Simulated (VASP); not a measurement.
# AlOs (Pm-3m) in VASP: further runs

The runs below take AlOs through single point, relaxation of volume and atoms at fixed shape, with PBEsol.

All numbers are computed with VASP 6.6.1; they aren't measurements. Logs are shortened: lines on timing, memory, paths and dates and some standing lists are left out, and cuts for length are marked.

## Step 1: The cell of the first run

It takes space group Pm-3m (No. 221, cubic). The conventional cell has a = 2.993 Å, b = 2.993 Å, c = 2.993 Å, α = 90.00°, β = 90.00°, γ = 90.00°. Al (site symmetry m-3m) has 8 Os at 2.59 Å and 6 Al at 2.99 Å within 3.4 Å. Within 3.4 Å of Os (site symmetry m-3m) lie 8 Al at 2.59 Å and 6 Os at 2.99 Å.

## Step 2: Single point, PBEsol

Input file INCAR:

```
SYSTEM = AlOs
  PREC = Accurate
  ENCUT = 520
  EDIFF = 1E-6
  ISMEAR = -1
  SIGMA = 0.1
  LREAL = .FALSE.
  LASPH = .TRUE.
  NELM = 80
  ALGO = Normal
  ISIF = 2
  LWAVE = .FALSE.
  LCHARG = .FALSE.
  GGA = PS
  NBANDS = 12
```

Input file KPOINTS:

```
regular mesh
0
G
  15 15 15
  0 0 0
```

Input file POSCAR:

```
AlOs
1.0
    2.9932916598      0.0000000000      0.0000000000
    0.0000000000      2.9932916598      0.0000000000
    0.0000000000      0.0000000000      2.9932916598
Al Os
1 1
Direct
    0.0000000000      0.0000000000      0.0000000000
    0.5000000000      0.5000000000      0.5000000000
```

Potentials or basis: VASP PAW PBE potentials, release 64 (Al, Os).

Started as:

```
$ cat potpaw_PBE.64/Al/POTCAR potpaw_PBE.64/Os/POTCAR > POTCAR
$ mpirun -np 1 vasp_std > vasp.out
```

OUTCAR:

```text
SYSTEM = AlOs
   PREC = Accurate
   ENCUT = 520
   EDIFF = 1E-6
   ISMEAR = -1
   LREAL = .FALSE.
   LASPH = .TRUE.
   NELM = 80
   ISIF = 2
   GGA = PS

 ion  position               nearest neighbor table
   1  0.000  0.000  0.000-   2 2.59   2 2.59   2 2.59   2 2.59   2 2.59   2 2.59   2 2.59   2 2.59

   2  0.500  0.500  0.500-   1 2.59   1 2.59   1 2.59   1 2.59   1 2.59   1 2.59   1 2.59   1 2.59

  LATTYP: Found a simple cubic cell.
 ALAT       =     2.9932916598

  Lattice vectors:

 A1 = (   2.9932916598,   0.0000000000,   0.0000000000)
 A2 = (   0.0000000000,   2.9932916598,   0.0000000000)
 A3 = (   0.0000000000,   0.0000000000,   2.9932916598)

Analysis of symmetry for initial positions (statically):
=====================================================================
 Subroutine PRICEL returns:
 Original cell was already a primitive cell.

 Routine SETGRP: Setting up the symmetry group for a
 simple cubic supercell.

 Subroutine GETGRP returns: Found 48 space group operations
 (whereof 48 operations were pure point group operations)
 out of a pool of 48 trial point group operations.

The static configuration has the point symmetry O_h .

Analysis of symmetry for dynamics (positions and initial velocities):
=====================================================================
 Subroutine PRICEL returns:
 Original cell was already a primitive cell.

 Routine SETGRP: Setting up the symmetry group for a
 simple cubic supercell.

 Subroutine GETGRP returns: Found 48 space group operations
 (whereof 48 operations were pure point group operations)
 out of a pool of 48 trial point group operations.

The dynamic configuration has the point symmetry O_h .

 Subroutine INISYM returns: Found 48 space group operations
 (whereof 48 operations are pure point group operations),
 and found     1 'primitive' translations

----------------------------------------------------------------------------------------

                                     Primitive cell

  volume of cell :      26.8193

  direct lattice vectors                    reciprocal lattice vectors
     2.993291660  0.000000000  0.000000000     0.334080375  0.000000000  0.000000000
     0.000000000  2.993291660  0.000000000     0.000000000  0.334080375  0.000000000
     0.000000000  0.000000000  2.993291660     0.000000000  0.000000000  0.334080375

  length of vectors
     2.993291660  2.993291660  2.993291660     0.334080375  0.334080375  0.334080375

  position of ions in fractional coordinates (direct lattice)
     0.000000000  0.000000000  0.000000000
     0.500000000  0.500000000  0.500000000

  ion indices of the primitive-cell ions
   primitive index   ion index
                 1           1
                 2           2

----------------------------------------------------------------------------------------

 KPOINTS: regular mesh

Automatic generation of k-mesh.
 Grid dimensions read from file:
 generate k-points for:   15   15   15

 Generating k-lattice:

  Cartesian coordinates                     Fractional coordinates (reciprocal lattice)
     0.022272025  0.000000000  0.000000000     0.066666667  0.000000000  0.000000000
     0.000000000  0.022272025  0.000000000     0.000000000  0.066666667  0.000000000
     0.000000000  0.000000000  0.022272025     0.000000000  0.000000000  0.066666667

  Length of vectors
     0.022272025  0.022272025  0.022272025

  Shift w.r.t. Gamma in fractional coordinates (k-lattice)
     0.000000000  0.000000000  0.000000000

 Subroutine IBZKPT returns following result:
 ===========================================

 Found    120 irreducible k-points:

 Following reciprocal coordinates:
            Coordinates               Weight
  0.000000  0.000000  0.000000      1.000000
  0.066667  0.000000  0.000000      6.000000
  0.133333  0.000000  0.000000      6.000000
  0.200000  0.000000  0.000000      6.000000
  0.266667  0.000000  0.000000      6.000000
  0.333333  0.000000  0.000000      6.000000
[... 16 lines left out ...]
  0.266667  0.200000  0.000000     24.000000
  0.333333  0.200000  0.000000     24.000000
 [... further k-points ...]
   k-points           NKPTS =    120   k-points in BZ     NKDIM =    120   number of bands    NBANDS=     12
   number of dos      NEDOS =    301   number of ions     NIONS =      2
   total plane-waves  NPLWV =  13824
   dimension x,y,z NGX =    24 NGY =   24 NGZ =   24
   dimension x,y,z NGXF=    48 NGYF=   48 NGZF=   48
   ions per type =               1   1
   NGX,Y,Z   is equivalent  to a cutoff of  13.33, 13.33, 13.33 a.u.
   NGXF,Y,Z  is equivalent  to a cutoff of  26.66, 26.66, 26.66 a.u.
 SYSTEM =  AlOs
   PREC   = accura    normal or accurate (medium, high low for compatibility)
   ISTART =      0    job   : 0-new  1-cont  2-samecut
   ICHARG =      2    charge: 1-file 2-atom 10-const
   ISPIN  =      1    spin polarized calculation?
   LNONCOLLINEAR =      F non collinear calculations
   LSORBIT =      F    spin-orbit coupling
   LASPH  =      T    aspherical Exc in radial PAW
   ENCUT  =  520.0 eV  38.22 Ry    6.18 a.u.   5.57  5.57  5.57*2*pi/ulx,y,z
   NELM   =     80;   NELMIN=  2; NELMDL= -5     # of ELM steps
   EDIFF  = 0.1E-05   stopping-criterion for ELM
   LREAL  =      F    real-space projection
   EDIFFG = 0.1E-04   stopping-criterion for IOM
   NSW    =      0    number of steps for IOM
   IBRION =     -1    ionic relax: 0-MD 1-quasi-New 2-CG
   NFREE  =      0    steps in history (QN), initial steepest desc. (CG)
   ISIF   =      2    stress and relaxation
   ISYM   =      2    0-nonsym 1-usesym 2-fastsym
   POTIM  = 0.5000    time-step for ionic-motion
   TEBEG  =    0.0;   TEEND  =   0.0 temperature during run
   PSTRESS=    0.0 pullay stress
   NELECT =      11.0000    total number of electrons
   NUPDOWN=      -1.0000    fix difference up-down
   EMIN   =  10.00;   EMAX   =-10.00  energy-range for DOS
   EFERMI =   0.00;   METHOD = LEGACY
   ISMEAR =    -1;   SIGMA  =   0.10  broadening in eV -4-tet -1-fermi 0-gaus
   EFERMI_NEDOS =   21; number of points for ismear=-14 and -15
   IALGO  =     38    algorithm
   IMIX   =      4    mixing-type and parameters
     AMIX     =   0.40;   BMIX     =  1.00
     AMIX_MAG =   1.60;   BMIX_MAG =  1.00
  volume/ion in A,a.u.               =      13.41        90.49
  Fermi-wavevector in a.u.,A,eV,Ry     =   1.216345  2.298558 20.129746  1.479495
  Thomas-Fermi vector in A             =   2.351702
   LORBIT       =      0    0 simple, 1 ext, 2 COOP (PROOUT), +10 PAW based schemes
   GGA     = PS    functional components
   LHFCALC =     F    Hartree Fock is set to
   AEXX    =    0.0000 exact exchange contribution
   IVDW    =     0    specifies the selected vdW correction
   LEPSILON=     F    determine dielectric tensor
   LRPA    =     F    only Hartree local field effects (RPA)
 non-spin polarized calculation
  energy-cutoff  :      520.00
  volume of cell :       26.82
 maximum number of plane-waves:       740
 NGX is ok and might be reduce to    24
   NGX = 11   NGY = 11   NGZ = 11

 number of electron      11.0000001 magnetization

 Free energy of the ion-electron system (eV)
  ---------------------------------------------------
  ext. energy  EPLUGINS =         0.00000000
  ---------------------------------------------------
  free energy    TOTEN  =       -17.10547791 eV

  energy without entropy =      -17.06385721  energy(sigma->0) =      -17.08466756

 E-fermi :   8.9808     XC(G=0): -12.7367

 val. band max:        8.9660463831   @ k =   0.4667   0.4000   0.2000
 cond. band min:       8.9850928152   @ k =   0.0667   0.0667   0.0667
 fundamental gap:      0.0190464321
 Fermi energy:         8.9808204230

 k-point     1 :       0.0000    0.0000    0.0000
  band No.  band energies     occupation
      1      -2.0200      2.00000
      2       4.7321      2.00000
      3       4.7321      2.00000
      4       9.3767      0.03746
      5       9.3767      0.03746
      6       9.3767      0.03746
      7      14.5879      0.00000
      8      14.5879      0.00000
      9      14.5879      0.00000
     10      20.5246      0.00000
     11      20.5246      0.00000
     12      22.2415      0.00000

 k-point     2 :       0.0667    0.0000    0.0000
  band No.  band energies     occupation
      1      -1.9281      2.00000
      2       4.7658      2.00000
      3       4.7687      2.00000
      4       9.2252      0.15986
      5       9.2252      0.15985
      6       9.3908      0.03260
      7      14.1805      0.00000
      8      14.7997      0.00000
      9      14.7997      0.00000
     10      20.2376      0.00000
     11      20.7819      0.00000
     12      22.5914      0.00000

 k-point     3 :       0.1333    0.0000    0.0000
  band No.  band energies     occupation
      1      -1.6567      2.00000
      2       4.8534      2.00000
      3       4.8631      2.00000
      4       8.8452      1.59034
      5       8.8452      1.59032
      6       9.4311      0.02192
      7      13.2815      0.00000
      8      15.3603      0.00000
      9      15.3603      0.00000
     10      19.5163      0.00000
     11      21.1459      0.00000
     12      23.7350      0.00000
[... 286 lines left out ...]
 k-point    23 :       0.2667    0.2000    0.0000
  band No.  band energies     occupation
      1       0.1010      2.00000
      2       4.8960      2.00000
      3       5.5761      2.00000
      4       7.0534      2.00000
      5       8.0423      1.99983
      6       8.6885      1.89793
      7      12.5098      0.00000
      8      14.4308      0.00000
      9      18.3533      0.00000
     10      18.4722      0.00000
     11      23.3720      0.00000
     12      23.8623      0.00000

 k-point    24 :       0.3333    0.2000    0.0000
  band No.  band energies     occupation
      1       0.7611      2.00000
      2       4.4527      2.00000
      3       5.7749      2.00000
      4       7.0079      2.00000
      5       7.6917      1.99999
      6       8.7530      1.81413
      7      11.9323      0.00000
      8      15.0539      0.00000
      9      17.8410      0.00000
     10      19.3330      0.00000
     11      22.1209      0.00000
     12      23.4300      0.00000

 [... further k-points ...]
[... 5 lines left out ...]
  --------------------------------------------------------------------------------------
  -------------------------------------------------------------------------------------
  Total        0.0824115      0.0824115      0.0824115      0.0000000      0.0000000     -0.0000000
  in kB        4.9232418      4.9232418      4.9232418      0.0000000      0.0000000     -0.0000000
  external PRESSURE =       4.9232418 kB  Pullay stress =       0.0000000 kB

 VOLUME and BASIS-vectors are now :
 -----------------------------------------------------------------------------
  energy-cutoff  :      520.00
  volume of cell :       26.82
      direct lattice vectors                 reciprocal lattice vectors
     2.993291660  0.000000000  0.000000000     0.334080375  0.000000000  0.000000000
     0.000000000  2.993291660  0.000000000     0.000000000  0.334080375  0.000000000
     0.000000000  0.000000000  2.993291660     0.000000000  0.000000000  0.334080375

 POSITION                                       TOTAL-FORCE (eV/Angst)
 -----------------------------------------------------------------------------------
      0.00000      0.00000      0.00000         0.000000      0.000000      0.000000
      1.49665      1.49665      1.49665         0.000000      0.000000      0.000000
 -----------------------------------------------------------------------------------
    total drift:                                0.000000     -0.000000     -0.000000

  FREE ENERGIE OF THE ION-ELECTRON SYSTEM (eV)
  ---------------------------------------------------
  free  energy   TOTEN  =       -17.1054779121 eV

  energy  without entropy=      -17.0638572119  energy(sigma->0) =      -17.08466756
```

Wall time 15 s (1 thread of Intel Xeon Platinum 8259CL at 2.50GHz (Skylake/Cascade Lake), shared host); peak memory 0.17 GiB.

What came out:

```yaml
Free_energy: -17.1055 eV
Pressure: 0.5 GPa
Band_gap_on_the_k_mesh: zero (an odd number of electrons rules out a gap without spin polarisation)
```

Caveat: the PAW data sets were made with another functional, which shifts forces and pressure a little; spin-orbit coupling is left out, which moves the levels of the heavy elements.

## Step 3: Relaxation of volume and atoms at fixed shape, PBEsol

This run uses another cell than the first one, of 13.47 Å³/atom.

Input file INCAR:

```
  PREC = Accurate
  ENCUT = 600
  EDIFF = 1E-6
  ISMEAR = -1
  SIGMA = 0.1
  LREAL = False
  LASPH = True
  NELM = 60
  ALGO = Normal
  ISIF = 8
  LWAVE = False
  LCHARG = False
  GGA = PS
  IBRION = 2
  NSW = 80
  EDIFFG = -0.01
```

Input file KPOINTS:

```
regular mesh
0
Gamma
  15 15 15
```

Input file POSCAR:

```
AlOs
1.0
    2.9979120000      0.0000000000      0.0000000000
    0.0000000000      2.9979120000      0.0000000000
    0.0000000000      0.0000000000      2.9979120000
Al Os
1 1
Direct
    0.0000000000      0.0000000000      0.0000000000
    0.5000000000      0.5000000000      0.5000000000
```

Potentials or basis: VASP PAW PBE potentials, release 64 (Al, Os).

Started as:

```
$ cat potpaw_PBE.64/Al/POTCAR potpaw_PBE.64/Os/POTCAR > POTCAR
$ mpirun -np 1 vasp_std > vasp.out
```

Wall time 27 s (1 thread of Intel Xeon Platinum 8259CL at 2.50GHz (Skylake/Cascade Lake), shared host); peak memory 0.18 GiB.

The run converged. Its results:

* Free energy: -17.1056 eV
* Relaxed volume: 13.44 Å³/atom
* Relaxed cell: a = 2.995 Å, b = 2.995 Å, c = 2.995 Å, α = 90.00°, β = 90.00°, γ = 90.00°
* Space group after relaxing (to 0.1 Å): Pm-3m (No. 221)
* Energy gained by relaxing: 0.1 meV/atom
* Ionic steps: 3
* Pressure after relaxing: 0.0 GPa
* Band gap on the k mesh: zero (an odd number of electrons rules out a gap without spin polarisation)

The path:
```csv
step,energy change (eV),largest force (eV/Å),pressure (GPa),volume (Å³)
1,0.0000,0.0000,-0.61,26.94
2,0.0004,0.0000,1.30,26.74
3,-0.0001,0.0000,0.01,26.88
```

Final structure:
```yaml
crystal:
  lattice:
    - [2.99546, 0.00000, 0.00000]
    - [0.00000, 2.99546, 0.00000]
    - [0.00000, 0.00000, 2.99546]
  atoms:
    - { symbol: Al, position: [0.00000, 0.00000, 0.00000] }
    - { symbol: Os, position: [0.50000, 0.50000, 0.50000] }
```

Levels at points of the mesh, in eV from the Fermi level:
| k point | band 3 | band 4 | band 5 | band 6 | band 7 | band 8 | band 9 |
| --- | --- | --- | --- | --- | --- | --- | --- |
| (0.00, 0.00, 0.00) | -4.24 | 0.39 | 0.39 | 0.39 | 5.60 | 5.60 | 5.60 |

Caveat: the PAW data sets were made with another functional, which shifts forces and pressure a little; spin-orbit coupling is left out, which moves the levels of the heavy elements.
